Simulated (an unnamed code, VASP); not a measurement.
# MoCl6 in two plane-wave programs

Aim: how closely do two programs agree when they are given the same cell, functional and k mesh? The cell is taken from a series of runs on this material, whose earlier steps may have relaxed, scaled, displaced or heated it; both programs get it as it stands.

Calculated with the unnamed code; plane waves, with VASP 6.6.1 beside it; r2SCAN with rVV10, r2SCAN with D4 and r2SCAN.

### 1. The structure

It takes space group P-31m (No. 162, trigonal). The conventional cell has a = 6.173 Å, b = 6.173 Å, c = 5.216 Å, α = 90.00°, β = 90.00°, γ = 120.00°. Nearest to Mo lie 6 Cl at 2.29 Å. Nearest to Cl lie 1 Mo at 2.29 Å. Farther neighbours and most contacts between anions are not listed.

Coordinates:

```cif
data_structure
_symmetry_space_group_name_H-M 'P-31m'
_symmetry_Int_Tables_number 162
_cell_length_a 6.1735
_cell_length_b 6.1735
_cell_length_c 5.2159
_cell_angle_alpha 90.000
_cell_angle_beta 90.000
_cell_angle_gamma 120.000
_cell_volume 172.16
loop_
_atom_site_label
_atom_site_type_symbol
_atom_site_symmetry_multiplicity
_atom_site_Wyckoff_symbol
_atom_site_fract_x
_atom_site_fract_y
_atom_site_fract_z
_atom_site_occupancy
Mo1 Mo 1 b 0.00000 0.00000 0.50000 1
Cl1 Cl 6 k 0.30361 0.30361 0.24612 1
```

### 2. The unnamed code: single point, r2SCAN with rVV10

Unnamed-code runs on PAW files that the input asks for by source.

With cell and atoms fixed, the geometry can't cause a difference; cores, projectors, grids and the points listed under the comparison can.

Contents of input.yaml:

```yaml
crystal:
  lattice:
    - [6.1734763146, 0.0, 0.0]
    - [-3.0867381573, 5.3463873181, 0.0]
    - [0.0, 0.0, 5.21591942]
  atoms:
    - { symbol: Mo, position: [0.0, 0.0, 0.5] }
    - { symbol: Cl, position: [0.30360714, 0.30360714, 0.2461246408] }
    - { symbol: Cl, position: [1.0, 0.69639286, 0.2461246408] }
    - { symbol: Cl, position: [0.69639286, 0.0, 0.2461246408] }
    - { symbol: Cl, position: [1.0, 0.30360714, 0.7538753592] }
    - { symbol: Cl, position: [0.30360714, 0.0, 0.7538753592] }
    - { symbol: Cl, position: [0.69639286, 0.69639286, 0.7538753592] }
kpoints:
  mp_grid: { grid: [6, 6, 4] }
hamiltonian:
  xc: r2scan
  pseudopotentials: { kind: paw, source: dft }
  dispersion: rvv10
scf:
  occupations: { method: fixed }
  n_extra_bands: 6
  lower_state_search: "off"
  convergence: { dr2_threshold: 1.0e-09 }
output:
  eigenvalues: true
```

Run with:

```bash
dft run input.yaml --threads 4 --pin off --max-ram 18432MiB --backend cpu --events-out ev --progress --plain --runs-dir out
```

Numbers of over 12 decimals in the logs are rounded to 6 here.

What it wrote:

```text
scf.n_extra_bands = 6 over 28 filled bands (N_el = 56.0): the run solves 34 bands
Engine: dft, aarch64-unknown-linux-gnu
Pseudopotentials: kind: paw
Pseudopotential: Mo, paw, valence charge 14, recommended cutoff 500 eV (normal), Mo.paw
Pseudopotential: Cl, paw, valence charge 7, recommended cutoff 660 eV (normal), Cl.paw
Functional definition: r2SCAN+rVV10
  parameter k0 = 0.174
  parameter k1 = 0.065
  parameter a1 = 4.9479
  exchange = r2scan_x(k0 = k0, k1 = k1, a1 = a1)
  correlation = r2scan_c + rvv10(11.95, 0.0093)
Crystal: 7 atoms, lattice volume = 172.156 Å³
Basis set: ecut = 660 eV, 6591 PW (Γ), exchange–correlation on 240×240×200 points (64 copies of the dense FFT grid, shifted against one another)
Bands: 34, of which v1, the nominal top of the filled ones, is band 28 counted from 1 (27 counted from 0)
Symmetry: 12 space group operations
Space group: P-31m (ITA 162), of the structure as read, at distance tolerance 5.6e-5 Å
k-points: 24 of 144
Non-local potential: Mo, projectors of the file, l = 0: 3, l = 1: 3, l = 2: 2, l = 3: 2
Non-local potential: Cl, projectors of the file, l = 0: 2, l = 1: 2, l = 2: 2, l = 3: 1
PAW form: soft (Blöchl's): semilocal exchange-correlation on the pseudo side does not see the compensation charge
rVV10 density: all electrons in the spheres
PAW frozen core: Mo, regenerated for the run's functional (the file was generated under x = pbe(κ = 0.804, μ = 0.219515), c = pbe(β = 0.066725))
PAW frozen core: Cl, regenerated for the run's functional (the file was generated under x = pbe(κ = 0.804, μ = 0.219515), c = pbe(β = 0.066725))
PAW one-centre angular grid: Mo, 590 points (default); XC on 203 of its mesh's 507 points in the sphere
PAW one-centre angular grid: Cl, 302 points (default); XC on 160 Gauss nodes
Initial density: superposition of atomic densities (chi_scale 0.1, normalization cell, long waves kept (reshape's long-wave potential 0.04 eV rms))
Initial wavefunctions: pseudopotential atomic-orbital guess
Functional: x = r2scan, c = r2scan + rvv10(b = 11.95, C = 0.0093); τ floored in thin density (d = 2e-4 eV/Å³)
SCF iter   1: F=-11468.475855 eV  HF=-11470.009504 eV  |F-HF|=1.53e0  |Δ(HF+E_count)|=         —  Δρ=4.86e-2  dr2=3.01e0  dr2_τ=3.06e-1  ethr=3.10e-3  ⟨swp⟩=5.9  Hψ=3669  notcnv=0  defer=81
preconditioner: auto → Resta (q_TF=auto, 2.263 Å⁻¹)  ε∞=5.6  [insulator: Δε(μ)=0.805 eV  Ē_g=9.137 eV  n_scr=26 (ndim 8)  ℏωp=19.6 eV  f_vac=0.035  ε∞_Penn≈5.6]
SCF iter   2: F=-11469.483267 eV  HF=-11469.699877 eV  |F-HF|=2.17e-1  |Δ(HF+E_count)|=   3.10e-1  Δρ=2.69e-2  dr2=6.78e-1  dr2_τ=3.62e-2  ethr=3.10e-3  ⟨swp⟩=3.6  Hψ=1596  notcnv=0  defer=86
SCF iter   3: F=-11468.699983 eV  HF=-11469.785604 eV  |F-HF|=1.09e0  |Δ(HF+E_count)|=   8.57e-2  Δρ=1.64e-2  dr2=1.17e0  dr2_τ=2.69e-1  ethr=1.21e-3  ⟨swp⟩=3.0  Hψ=1668  notcnv=0  defer=84
SCF iter   4: F=-11469.653438 eV  HF=-11469.659891 eV  |F-HF|=6.45e-3  |Δ(HF+E_count)|=   1.26e-1  Δρ=3.97e-3  dr2=2.39e-2  dr2_τ=3.12e-3  ethr=1.21e-3  ⟨swp⟩=3.0  Hψ=1224  notcnv=0  defer=86
SCF iter   5: F=-11469.662329 eV  HF=-11469.663095 eV  |F-HF|=7.66e-4  |Δ(HF+E_count)|=   3.20e-3  Δρ=1.13e-3  dr2=2.14e-3  dr2_τ=6.45e-4  ethr=4.26e-5  ⟨swp⟩=3.3  Hψ=1565  notcnv=0  defer=93
SCF iter   6: F=-11469.663130 eV  HF=-11469.663143 eV  |F-HF|=1.34e-5  |Δ(HF+E_count)|=   4.82e-5  Δρ=1.67e-4  dr2=1.05e-4  dr2_τ=1.05e-5  ethr=3.83e-6  ⟨swp⟩=2.0  Hψ=1371  notcnv=0  defer=93
SCF iter   7: F=-11469.663154 eV  HF=-11469.663165 eV  |F-HF|=1.14e-5  |Δ(HF+E_count)|=   2.22e-5  Δρ=9.53e-5  dr2=1.91e-5  dr2_τ=4.04e-6  ethr=1.88e-7  ⟨swp⟩=2.1  Hψ=1466  notcnv=0  defer=82
SCF iter   8: F=-11469.663184 eV  HF=-11469.663184 eV  |F-HF|=4.01e-7  |Δ(HF+E_count)|=   1.88e-5  Δρ=2.25e-5  dr2=8.89e-7  dr2_τ=2.02e-7  ethr=3.41e-8  ⟨swp⟩=3.0  Hψ=1564  notcnv=0  defer=65
SCF iter   9: F=-11469.663073 eV  HF=-11469.663073 eV  |F-HF|=3.93e-8  |Δ(HF+E_count)|=   1.11e-4  Δρ=3.95e-6  dr2=6.18e-8  dr2_τ=3.93e-9  ethr=1.59e-9  ⟨swp⟩=2.5  Hψ=1398  notcnv=0  defer=24
SCF iter  10: F=-11469.663073 eV  HF=-11469.663073 eV  |F-HF|=3.95e-10  |Δ(HF+E_count)|=   1.34e-9  Δρ=7.57e-7  dr2=1.53e-9  dr2_τ=2.67e-10  ethr=1.10e-10  ⟨swp⟩=2.2  Hψ=1349  notcnv=0  defer=24
SCF iter  11: F=-11469.663073 eV  HF=-11469.663073 eV  |F-HF|=1.09e-11  |Δ(HF+E_count)|=  3.44e-10  Δρ=1.39e-7  dr2=6.46e-11  dr2_τ=4.91e-12  ethr=1.79e-12  ⟨swp⟩=14.3  Hψ=3541  notcnv=0
SCF 1 converged in 11 iterations: F = -11469.663073 eV  dr2 = 6.46e-11
  greatest PAW one-centre occupation: 0.987 electrons in one spin orbital (limit 2), on the Mo atom at site 0 (counted from 0), in its partial waves of l = 0
SCF converged after 11 iterations
Free energy (F): -11469.663073 eV
Harris-Foulkes:  -11469.663073 eV  (|F-HF|=1.09e-11)
Internal energy: -11469.663073 eV  (E = F + TS)
E sigma→0 (E₀):  -11469.663073 eV
Fermi energy:    2.613474 eV
--- Per-component energies (eV) ---
  E_band       = -463.723892
  E_kinetic    = 1499.003780
  E_local      = -3903.061168  (includes V_loc(G=0)·N_el)
  E_nonlocal   = 547.853649
  E_hartree    = 1241.155799
  E_xc         = -1018.997238
  E_vxc        = -1121.675925  (∫ρ·V_xc dr)
  E_paw        = -6976.966924  (= ΣΔE_a)
  E_vpaw       = -27.373994  (= ΣTr[D̂ρ^β])
  E_aug_tail   = 0.000085  (compensation charges beyond the density's cutoff)
  E_vtau       = 59.217901  (kinetic-family band-sum trace: ∫τ·v_τ [+ j·A + Jᵃ·Aᵃ] dr)
  E_ewald      = -2857.610816
  E_core_change = -1.040240  (= ΣΔE_core)
  E_smearing   = -0.000000  (= −TS)
  E_closure    = 0.000000  (closes the sum)
  Σ components = -11469.663073   (vs F -11469.663073, Δ=0.00e0)
--- Band table (eV; the first three rows and the last of 24) ---
  k-point 0: bands = [... 24 lower, 1.8911, 2.0854, 2.0854, 2.6135, 3.5202, 4.1856, 4.1856, 6.7744, ... 2 higher]
  k-point 1: bands = [... 24 lower, 1.9088, 1.9088, 2.2248, 2.2248, 3.8596, 4.0546, 4.0546, 7.1045, ... 2 higher]
  k-point 2: bands = [... 24 lower, 2.0438, 2.0438, 2.2161, 2.2161, 3.9007, 3.9007, 4.0105, 7.4748, ... 2 higher]
  k-point 23: bands = [... 24 lower, 1.6432, 2.1614, 2.1614, 2.2508, 4.0725, 4.0725, 4.0937, 6.7772, ... 2 higher]
```

Run time: 20 s. Hardware: 4 threads of Arm Neoverse V1, shared host; peak memory 1.4 GiB.

The column dr2 measures how far the density is from self-consistency, as an energy; F and HF (Harris–Foulkes) agree once it is small.

### 3. VASP: single point, r2SCAN with rVV10

The same cell, functional and mesh now go to VASP, with its own data sets.

Lines of VASP's logs that name or quote its potential files are left out.

Contents of INCAR:

```
SYSTEM = MoCl6
PREC = Accurate
ENCUT = 440
EDIFF = 1E-06
NELM = 120
ISMEAR = 0
SIGMA = 0.01
LREAL = .FALSE.
ALGO = Normal
METAGGA = R2SCAN
LUSE_VDW = .TRUE.
IVDW_NL = 2
BPARAM = 11.95
CPARAM = 0.0093
LASPH = .TRUE.
NBANDS = 35
LORBIT = 11
LWAVE = .FALSE.
LCHARG = .FALSE.
ISIF = 2
GGA_COMPAT = .FALSE.
EFERMI = MIDGAP
LMIXTAU = .TRUE.
KPAR = 2
```

Contents of POSCAR:

```
MoCl6
1.0
    6.1734763146      0.0000000000      0.0000000000
   -3.0867381573      5.3463873181      0.0000000000
    0.0000000000      0.0000000000      5.2159194200
Mo Cl
1 6
Direct
    0.0000000000      0.0000000000      0.5000000000
    0.3036071400      0.3036071400      0.2461246408
    0.0000000000      0.6963928600      0.2461246408
    0.6963928600      0.0000000000      0.2461246408
    0.0000000000      0.3036071400      0.7538753592
    0.3036071400      0.0000000000      0.7538753592
    0.6963928600      0.6963928600      0.7538753592
```

Contents of KPOINTS:

```
Automatic mesh
0
Gamma
6 6 4
0 0 0
```

Potentials, in the order of the species: Mo_sv and Cl (PBE family, release 64).

Run with:

```bash
mpirun -np 2 vasp_std
```

What it wrote:

```text
[banner, memory and clock lines left out]
running    2 mpi-ranks, on    1 nodes
 distrk:  each k-point on    1 cores,    2 groups
 distr:  one band on    1 cores,    1 groups

 POSCAR found type information on POSCAR MoCl
 POSCAR found :  2 types and       7 ions
|                                                                             |
|               ----> ADVICE to this user running VASP <----                  |
|                                                                             |
|     You have switched on vdW-DFT.                                           |
|     This routine was written and supplied by Jiri Klimes. We recommend      |
|     that you carefully read and cite the following publications:            |
|       J. Klimes, D.R. Bowler, A. Michelides                                 |
|          J. Phys.: Cond Matt. 22 022201 (2010)                              |
|       J. Klimes, D.R. Bowler, A. Michelides                                 |
|          Phys. Rev. B. 83, 195131 (2011)                                    |
|     and references therein.                                                 |
|                                                                             |

|                                                                             |
|               ----> ADVICE to this user running VASP <----                  |
|                                                                             |
|     You enforced a specific xc type in the INCAR file but a different       |
|     [... a line on the potential file left out ...]
|     I HOPE YOU KNOW WHAT YOU ARE DOING!                                     |
|                                                                             |

 LDA part: xc-table for (None), standard interpolation
 POSCAR, INCAR and KPOINTS ok, starting setup
 FFT: planning ... GRIDC
 FFT: planning ... GRID_SOFT
 FFT: planning ... GRID
 WAVECAR not read
 entering main loop
       N       E                     dE             d eps       ncg     rms          rms(c)
Total rVV10 correction in eV:      1.4200184    57.4805475
Total rVV10 correction in eV:      1.4200184    57.4805475
DAV:   1     0.342987609513E+03    0.34299E+03   -0.27012E+04  1904   0.128E+03
DAV:   2    -0.623003138451E+02   -0.40529E+03   -0.39783E+03  2242   0.292E+02
DAV:   3    -0.887042324181E+02   -0.26404E+02   -0.26257E+02  1973   0.765E+01
DAV:   4    -0.890696750361E+02   -0.36544E+00   -0.36488E+00  2037   0.103E+01
DAV:   5    -0.890763517817E+02   -0.66767E-02   -0.66753E-02  2014   0.140E+00    0.307E+01
Total rVV10 correction in eV:      1.4437126    57.4805468
Total rVV10 correction in eV:      1.4437126    57.4805468
DAV:   6    -0.745144000698E+02    0.14562E+02   -0.35859E+01  1680   0.341E+01    0.152E+01
Total rVV10 correction in eV:      1.4296042    57.4805467
Total rVV10 correction in eV:      1.4296042    57.4805467
DAV:   7    -0.676954112450E+02    0.68190E+01   -0.14603E+01  1686   0.232E+01    0.696E+00
Total rVV10 correction in eV:      1.4401502    57.4805467
Total rVV10 correction in eV:      1.4401502    57.4805467
DAV:   8    -0.667615925546E+02    0.93382E+00   -0.17464E+00  1841   0.841E+00    0.332E+00
Total rVV10 correction in eV:      1.4544678    57.4805467
Total rVV10 correction in eV:      1.4544678    57.4805467
DAV:   9    -0.668053567463E+02   -0.43764E-01   -0.11243E+00  1762   0.663E+00    0.283E+00
Total rVV10 correction in eV:      1.4630374    57.4805467
Total rVV10 correction in eV:      1.4630374    57.4805467
DAV:  10    -0.671217313414E+02   -0.31637E+00   -0.42017E-01  1752   0.430E+00    0.481E-01
Total rVV10 correction in eV:      1.4645061    57.4805467
Total rVV10 correction in eV:      1.4645061    57.4805467
DAV:  11    -0.672387911761E+02   -0.11706E+00   -0.73938E-02  1728   0.204E+00    0.523E-01
Total rVV10 correction in eV:      1.4651052    57.4805467
Total rVV10 correction in eV:      1.4651052    57.4805467
DAV:  12    -0.672451946362E+02   -0.64035E-02   -0.65337E-02  1812   0.150E+00    0.345E-01
Total rVV10 correction in eV:      1.4651755    57.4805467
Total rVV10 correction in eV:      1.4651755    57.4805467
DAV:  13    -0.672559200097E+02   -0.10725E-01   -0.10576E-02  1782   0.756E-01    0.158E-01
Total rVV10 correction in eV:      1.4649512    57.4805467
Total rVV10 correction in eV:      1.4649512    57.4805467
DAV:  14    -0.672583387267E+02   -0.24187E-02   -0.95660E-04  1796   0.232E-01    0.734E-02
Total rVV10 correction in eV:      1.4654740    57.4805467
Total rVV10 correction in eV:      1.4654740    57.4805467
DAV:  15    -0.672584019466E+02   -0.63220E-04   -0.72002E-04  1806   0.171E-01    0.182E-02
Total rVV10 correction in eV:      1.4654471    57.4805467
Total rVV10 correction in eV:      1.4654471    57.4805467
DAV:  16    -0.672586531524E+02   -0.25121E-03   -0.16753E-04  1785   0.114E-01    0.153E-02
Total rVV10 correction in eV:      1.4654455    57.4805467
Total rVV10 correction in eV:      1.4654455    57.4805467
DAV:  17    -0.672586677298E+02   -0.14577E-04   -0.52599E-06  1938   0.190E-02    0.567E-03
Total rVV10 correction in eV:      1.4654457    57.4805467
Total rVV10 correction in eV:      1.4654457    57.4805467
DAV:  18    -0.672586742068E+02   -0.64771E-05   -0.50948E-06  1797   0.188E-02    0.329E-03
Total rVV10 correction in eV:      1.4654433    57.4805467
Total rVV10 correction in eV:      1.4654433    57.4805467
DAV:  19    -0.672586756307E+02   -0.14238E-05   -0.99470E-07  1032   0.741E-03    0.123E-03
Total rVV10 correction in eV:      1.4654482    57.4805467
Total rVV10 correction in eV:      1.4654482    57.4805467
DAV:  20    -0.672586757848E+02   -0.15414E-06   -0.27818E-07  1020   0.439E-03
Total rVV10 correction in eV:      1.4654473    57.4805467
Total rVV10 correction in eV:      1.4654473    57.4805467
Total rVV10 correction in eV:      1.4654470    57.4805467
Total rVV10 correction in eV:      1.4654470    57.4805467
   1 F= -.67258676E+02 E0= -.67258676E+02  d E =0.000000E+00
```

Hardware: 2 MPI ranks of Intel Xeon 6975P-C (Granite Rapids), shared host.

OUTCAR, selected parts (step 3):

```text
ion  position               nearest neighbor table
   1  0.000  0.000  0.500-   2 2.29   3 2.29   5 2.29   7 2.29   6 2.29   4 2.29
   2  0.304  0.304  0.246-   1 2.29
   3  0.000  0.696  0.246-   1 2.29
   4  0.696  0.000  0.246-   1 2.29
   5  0.000  0.304  0.754-   1 2.29
   6  0.304  0.000  0.754-   1 2.29
   7  0.696  0.696  0.754-   1 2.29

  LATTYP: Found a hexagonal cell.
 ALAT       =     6.1734763146
 C/A-ratio  =     0.8448917845

 Subroutine GETGRP returns: Found 12 space group operations
 (whereof 12 operations were pure point group operations)

The static configuration has the point symmetry D_3d.

 Found     24 irreducible k-points:

   k-points           NKPTS =     24   k-points in BZ     NKDIM =     24   number of bands    NBANDS=     35

   dimension x,y,z NGX =    42 NGY =   42 NGZ =   36
   dimension x,y,z NGXF=    84 NGYF=   84 NGZF=   72

   ENCUT  =  440.0 eV  32.34 Ry    5.69 a.u.  10.56 10.56  8.92*2*pi/ulx,y,z

   NELECT =      56.0000    total number of electrons

 k-points in reciprocal lattice and weights: Automatic mesh
   0.00000000  0.00000000  0.00000000       0.007
   0.16666667  0.00000000  0.00000000       0.042
   0.33333333  0.00000000  0.00000000       0.042
   0.50000000  0.00000000  0.00000000       0.021
   0.16666667  0.16666667  0.00000000       0.042
   0.33333333  0.16666667  0.00000000       0.083
   0.33333333  0.33333333  0.00000000       0.014
   0.00000000  0.00000000  0.25000000       0.014
   0.16666667  0.00000000  0.25000000       0.083
[...]
0.33333333  0.16666667  0.50000000       0.083
   0.33333333  0.33333333  0.50000000       0.014

 average (electrostatic) potential at core
       1 -87.5466       2 -96.7333       3 -96.7333       4 -96.7333       5 -96.7333
       6 -96.7333       7 -96.7333

 E-fermi :   1.2128

 k-point     1 :       0.0000    0.0000    0.0000
  band No.  band energies     occupation
    ...
     24      -0.0625      2.00000
     25       0.0258      2.00000
     26       0.2244      2.00000
     27       0.2244      2.00000
     28       0.7513      2.00000
     29       1.6742      0.00000
     30       2.3369      0.00000
     31       2.3369      0.00000
     32       4.9284      0.00000
     33       4.9284      0.00000
    ...

 k-point     2 :       0.1667    0.0000    0.0000
  band No.  band energies     occupation
    ...
     24      -0.1191      2.00000
     25       0.0129      2.00000
     26       0.0874      2.00000
     27       0.2387      2.00000
     28       0.6904      2.00000
     29       1.7257      0.00000
     30       2.2906      0.00000
     31       2.3966      0.00000
     32       4.9740      0.00000
     33       5.0709      0.00000
    ...

 k-point     3 :       0.3333    0.0000    0.0000
  band No.  band energies     occupation
    ...
     24      -0.1669      2.00000
     25      -0.0860      2.00000
     26       0.0581      2.00000
     27       0.4161      2.00000
     28       0.5424      2.00000
     29       1.7669      0.00000
     30       2.1775      0.00000
     31       2.5055      0.00000
     32       5.0456      0.00000
     33       5.4135      0.00000
    ...

  Total       -0.5110594     -0.5110594      1.9317913     -0.0000000     -0.0000000      0.0000000
  in kB       -4.7562084     -4.7562084     17.9783451     -0.0000000     -0.0000000      0.0000000
  external PRESSURE =       2.8219761 kB  Pullay stress =       0.0000000 kB

  energy-cutoff  :      440.00
  volume of cell :      172.16
      direct lattice vectors                 reciprocal lattice vectors
     6.173476315  0.000000000  0.000000000     0.161983289  0.093521096  0.000000000
    -3.086738157  5.346387318  0.000000000     0.000000000  0.187042191  0.000000000
     0.000000000  0.000000000  5.215919420     0.000000000  0.000000000  0.191720753

 POSITION                                       TOTAL-FORCE (eV/Angst)
 -----------------------------------------------------------------------------------
      0.00000      0.00000      2.60796         0.000000      0.000000      0.000000
      0.93716      1.62320      1.28377         0.039497      0.068410      0.162697
     -2.14958      3.72319      1.28377         0.039497     -0.068410      0.162697
      4.29916      0.00000      1.28377        -0.078993      0.000000      0.162697
     -0.93716      1.62320      3.93215        -0.039497      0.068410     -0.162697
      1.87431      0.00000      3.93215         0.078993      0.000000     -0.162697
      2.14958      3.72319      3.93215        -0.039497     -0.068410     -0.162697
 -----------------------------------------------------------------------------------
    total drift:                               -0.000000     -0.000000      0.000000

  FREE ENERGIE OF THE ION-ELECTRON SYSTEM (eV)
  ---------------------------------------------------
  free  energy   TOTEN  =       -67.2586757848 eV

  energy  without entropy=      -67.2586757848  energy(sigma->0) =      -67.25867578

 total charge
# of ion       s       p       d       tot
------------------------------------------
    1        2.330   6.273   3.433  12.036
    2        1.623   3.497   0.000   5.120
    3        1.623   3.497   0.000   5.120
    4        1.623   3.497   0.000   5.120
    5        1.623   3.497   0.000   5.120
    6        1.623   3.497   0.000   5.120
    7        1.623   3.497   0.000   5.120
--------------------------------------------------
tot         12.067  27.254   3.433  42.754

[... 3 further parts left out ...]
```

This run has no spin polarisation, so a moment on Mo, if there is one, isn't seen. The gap is read on the k-mesh alone, so it is an upper bound where the band edges lie off the mesh. The PAW data sets were made with PBE, which is usual practice but a small mismatch for other functionals.

(Continued in part 2 of 2.)

[Lines on the potential files, build, host, timing and source positions are cut from VASP's logs without a mark.]

[Logs are printed without paths, hosts, clocks, repeated set-up lines and the standing remarks that a program may print on its own settings, such as how far it seeks lower states.]

[Hosts, paths, dates, database ids (printed as entryN), source tags and the programs' standing remarks are cut or masked in the printed files.]

[VASP runs that did not converge can be left out without a line of their own.]
